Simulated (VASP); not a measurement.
# CdBr2 (R-3m) in VASP: a series of runs, part 2 of 2

VASP 6.6.1. Earlier steps stand in the parts before.

### 4 Single point, r2SCAN

This run uses another cell than the first one, of 22.21 Å³/atom.

File POSCAR:

```
CdBr2
1.0
    1.8401263380      1.0623974365      5.6812098524
   -1.8401263380      1.0623974365      5.6812098524
    0.0000000000     -2.1247948731      5.6812098524
Cd Br
1 2
Direct
    0.0000000000      0.0000000000      0.0000000000
    0.2395934394      0.2395934394      0.2395934394
    0.7604065606      0.7604065606      0.7604065606
```

File INCAR.step1:

```
  PREC = Accurate
  ENCUT = 520
  ISMEAR = 0
  SIGMA = 0.02
  LREAL = False
  LASPH = True
  NELM = 100
  NBANDS = 20
  GGA = PE
  ALGO = Normal
  EDIFF = 1E-4
  LWAVE = True
  LCHARG = False
```

File INCAR.step2:

```
  PREC = Accurate
  ENCUT = 520
  EDIFF = 1E-7
  ISMEAR = 0
  SIGMA = 0.02
  LREAL = False
  LASPH = True
  NELM = 100
  ALGO = Normal
  ISIF = 2
  LWAVE = False
  LCHARG = False
  METAGGA = R2SCAN
  LMIXTAU = True
  NBANDS = 20
  ISTART = 1
```

File KPOINTS:

```
Automatic mesh
0
Gamma
  6 6 6
```

Potentials or basis: VASP PAW PBE potentials, release 64 (Cd, Br).

Started as:

```
$ cat potpaw_PBE.64/Cd/POTCAR potpaw_PBE.64/Br/POTCAR > POTCAR
$ cp INCAR.step1 INCAR
$ mpirun -np 1 vasp_std > vasp.out
$ cp INCAR.step2 INCAR
$ mpirun -np 1 vasp_std > vasp.out
```

OUTCAR:

```text
PREC = Accurate
   ENCUT = 520
   EDIFF = 1E-7
   ISMEAR = 0
   LREAL = False
   LASPH = True
   NELM = 100
   ISIF = 2
   METAGGA = R2SCAN
   ISTART = 1

 ion  position               nearest neighbor table
   1  0.000  0.000  0.000-   3 2.66   2 2.66   3 2.66   3 2.66   2 2.66   2 2.66
   2  0.240  0.240  0.240-   1 2.66   1 2.66   1 2.66
   3  0.760  0.760  0.760-   1 2.66   1 2.66   1 2.66

  LATTYP: Found a trigonal (rhomboedric) cell.
 ALAT       =     6.0655501515
 COS(alpha) =     0.8159292072

  Lattice vectors:

 A1 = (   1.8401263380,   1.0623974365,   5.6812098524)
 A2 = (  -1.8401263380,   1.0623974365,   5.6812098524)
 A3 = (   0.0000000000,  -2.1247948731,   5.6812098524)

Analysis of symmetry for initial positions (statically):
=====================================================================
 Subroutine PRICEL returns:
 Original cell was already a primitive cell.

 Routine SETGRP: Setting up the symmetry group for a
 trigonal (rhombohedral) supercell.

 Subroutine GETGRP returns: Found 12 space group operations
 (whereof 12 operations were pure point group operations)
 out of a pool of 12 trial point group operations.

The static configuration has the point symmetry D_3d.

Analysis of symmetry for dynamics (positions and initial velocities):
=====================================================================
 Subroutine PRICEL returns:
 Original cell was already a primitive cell.

 Routine SETGRP: Setting up the symmetry group for a
 trigonal (rhombohedral) supercell.

 Subroutine GETGRP returns: Found 12 space group operations
 (whereof 12 operations were pure point group operations)
 out of a pool of 12 trial point group operations.

The dynamic configuration has the point symmetry D_3d.

[... 114 lines left out ...]
   EFERMI =   0.00;   METHOD = LEGACY
   ISMEAR =     0;   SIGMA  =   0.02  broadening in eV -4-tet -1-fermi 0-gaus
   EFERMI_NEDOS =   21; number of points for ismear=-14 and -15
   IALGO  =     38    algorithm
   IMIX   =      4    mixing-type and parameters
     AMIX     =   0.40;   BMIX     =  1.00
     AMIX_MAG =   1.60;   BMIX_MAG =  1.00
  volume/ion in A,a.u.               =      22.21       149.90
  Fermi-wavevector in a.u.,A,eV,Ry     =   1.196255  2.260594 19.470285  1.431026
  Thomas-Fermi vector in A             =   2.332200
   LORBIT       =      0    0 simple, 1 ext, 2 COOP (PROOUT), +10 PAW based schemes
   METAGGA = R2SCAN    functional components
   LHFCALC =     F    Hartree Fock is set to
   AEXX    =    0.0000 exact exchange contribution
   IVDW    =     0    specifies the selected vdW correction
   LEPSILON=     F    determine dielectric tensor
   LRPA    =     F    only Hartree local field effects (RPA)
 non-spin polarized calculation
 Gauss-broadening in eV      SIGMA  =   0.02
  energy-cutoff  :      520.00
  volume of cell :       66.64
 maximum number of plane-waves:      1816
 NGX is ok and might be reduce to    48
   NGX = 23   NGY = 23   NGZ = 23

 number of electron      26.0000000 magnetization

 Free energy of the ion-electron system (eV)
  ---------------------------------------------------
  ext. energy  EPLUGINS =         0.00000000
  ---------------------------------------------------
  free energy    TOTEN  =       -49.00010319 eV

  energy without entropy =      -49.00010319  energy(sigma->0) =      -49.00010319

 E-fermi :   2.3353     XC(G=0): -10.6257

 val. band max:        2.1631101703   @ k =  -0.1667   0.1667   0.0000
 cond. band min:       5.4765489487   @ k =   0.5000   0.5000  -0.0000
 fundamental gap:      3.3134387785
 Fermi energy:         2.3353299768

 k-point     1 :       0.0000    0.0000    0.0000
  band No.  band energies     occupation
      1     -13.6745      2.00000
      2     -12.3723      2.00000
      3      -5.8163      2.00000
      4      -5.8163      2.00000
      5      -5.7736      2.00000
      6      -5.3706      2.00000
[... 541 lines left out ...]
     19      13.8840      0.00000
     20      15.4197      0.00000

 [... further k-points ...]

------------------------ aborting loop because EDIFF is reached ----------------------------------------

  FORCE on cell =-STRESS in cart. coord.  units (eV):
  Direction    XX          YY          ZZ          XY          YZ          ZX
  --------------------------------------------------------------------------------------
  -------------------------------------------------------------------------------------
  Total        6.4405760      6.4405760      6.4415467      0.0000000     -0.0000000      0.0000000
  in kB      154.8490526    154.8490526    154.8723922      0.0000000     -0.0000000      0.0000000
  external PRESSURE =     154.8568325 kB  Pullay stress =       0.0000000 kB

 VOLUME and BASIS-vectors are now :
 -----------------------------------------------------------------------------
  energy-cutoff  :      520.00
  volume of cell :       66.64
      direct lattice vectors                 reciprocal lattice vectors
     1.840126338  1.062397436  5.681209852     0.271720474  0.156877889  0.058672949
    -1.840126338  1.062397436  5.681209852    -0.271720474  0.156877889  0.058672949
     0.000000000 -2.124794873  5.681209852     0.000000000 -0.313755777  0.058672949

 POSITION                                       TOTAL-FORCE (eV/Angst)
 -----------------------------------------------------------------------------------
      0.00000      0.00000      0.00000         0.000000      0.000000      0.000000
      0.00000     -0.00000      4.08354         0.000000      0.000000     -0.069150
      0.00000     -0.00000     12.96009         0.000000     -0.000000      0.069150
 -----------------------------------------------------------------------------------
    total drift:                                0.000000      0.000000     -0.000000

  FREE ENERGIE OF THE ION-ELECTRON SYSTEM (eV)
  ---------------------------------------------------
  free  energy   TOTEN  =       -49.0001031933 eV

  energy  without entropy=      -49.0001031933  energy(sigma->0) =      -49.00010319
```

Wall time 7.6 min (1 thread of AMD EPYC 7R13 (Zen 3), shared host); peak memory 0.34 GiB.

What came out:

```
Free energy            : -49.0001 eV
Pressure               : 15.5 GPa
Largest force          : 0.069 eV/Å
Band gap on the k mesh : 3.31 eV (least direct gap 3.45 eV)
```

Forces on the atoms (eV/Å):
```
Cd   0.000  0.000  0.000
Br   0.000  0.000 -0.069
Br   0.000  0.000  0.069
```

Levels at points of the mesh, in eV from the valence-band top:
```
           k point  band 9  band 10  band 11  band 12  band 13  band 14  band 15  band 16  band 17  band 18
(0.00, 0.00, 0.00)   -0.73    -0.73    -0.63    -0.63    -0.47     3.68     5.73     8.63     8.63    11.14
(0.50, 0.00, 0.00)   -4.26    -2.75    -1.91    -1.77    -1.22     4.94     6.46     8.18     9.22    10.08
(0.50, 0.50, 0.00)   -4.76    -2.49    -2.03    -0.25    -0.14     3.31     5.61     7.39     8.49     9.25
(0.50, 0.50, 0.50)   -3.15    -1.22    -1.22    -0.15    -0.15     5.75     6.19     9.03     9.38     9.38
```

Caveat: the cell stands under pressure; the PAW data sets were made with another functional, which shifts forces and pressure a little.
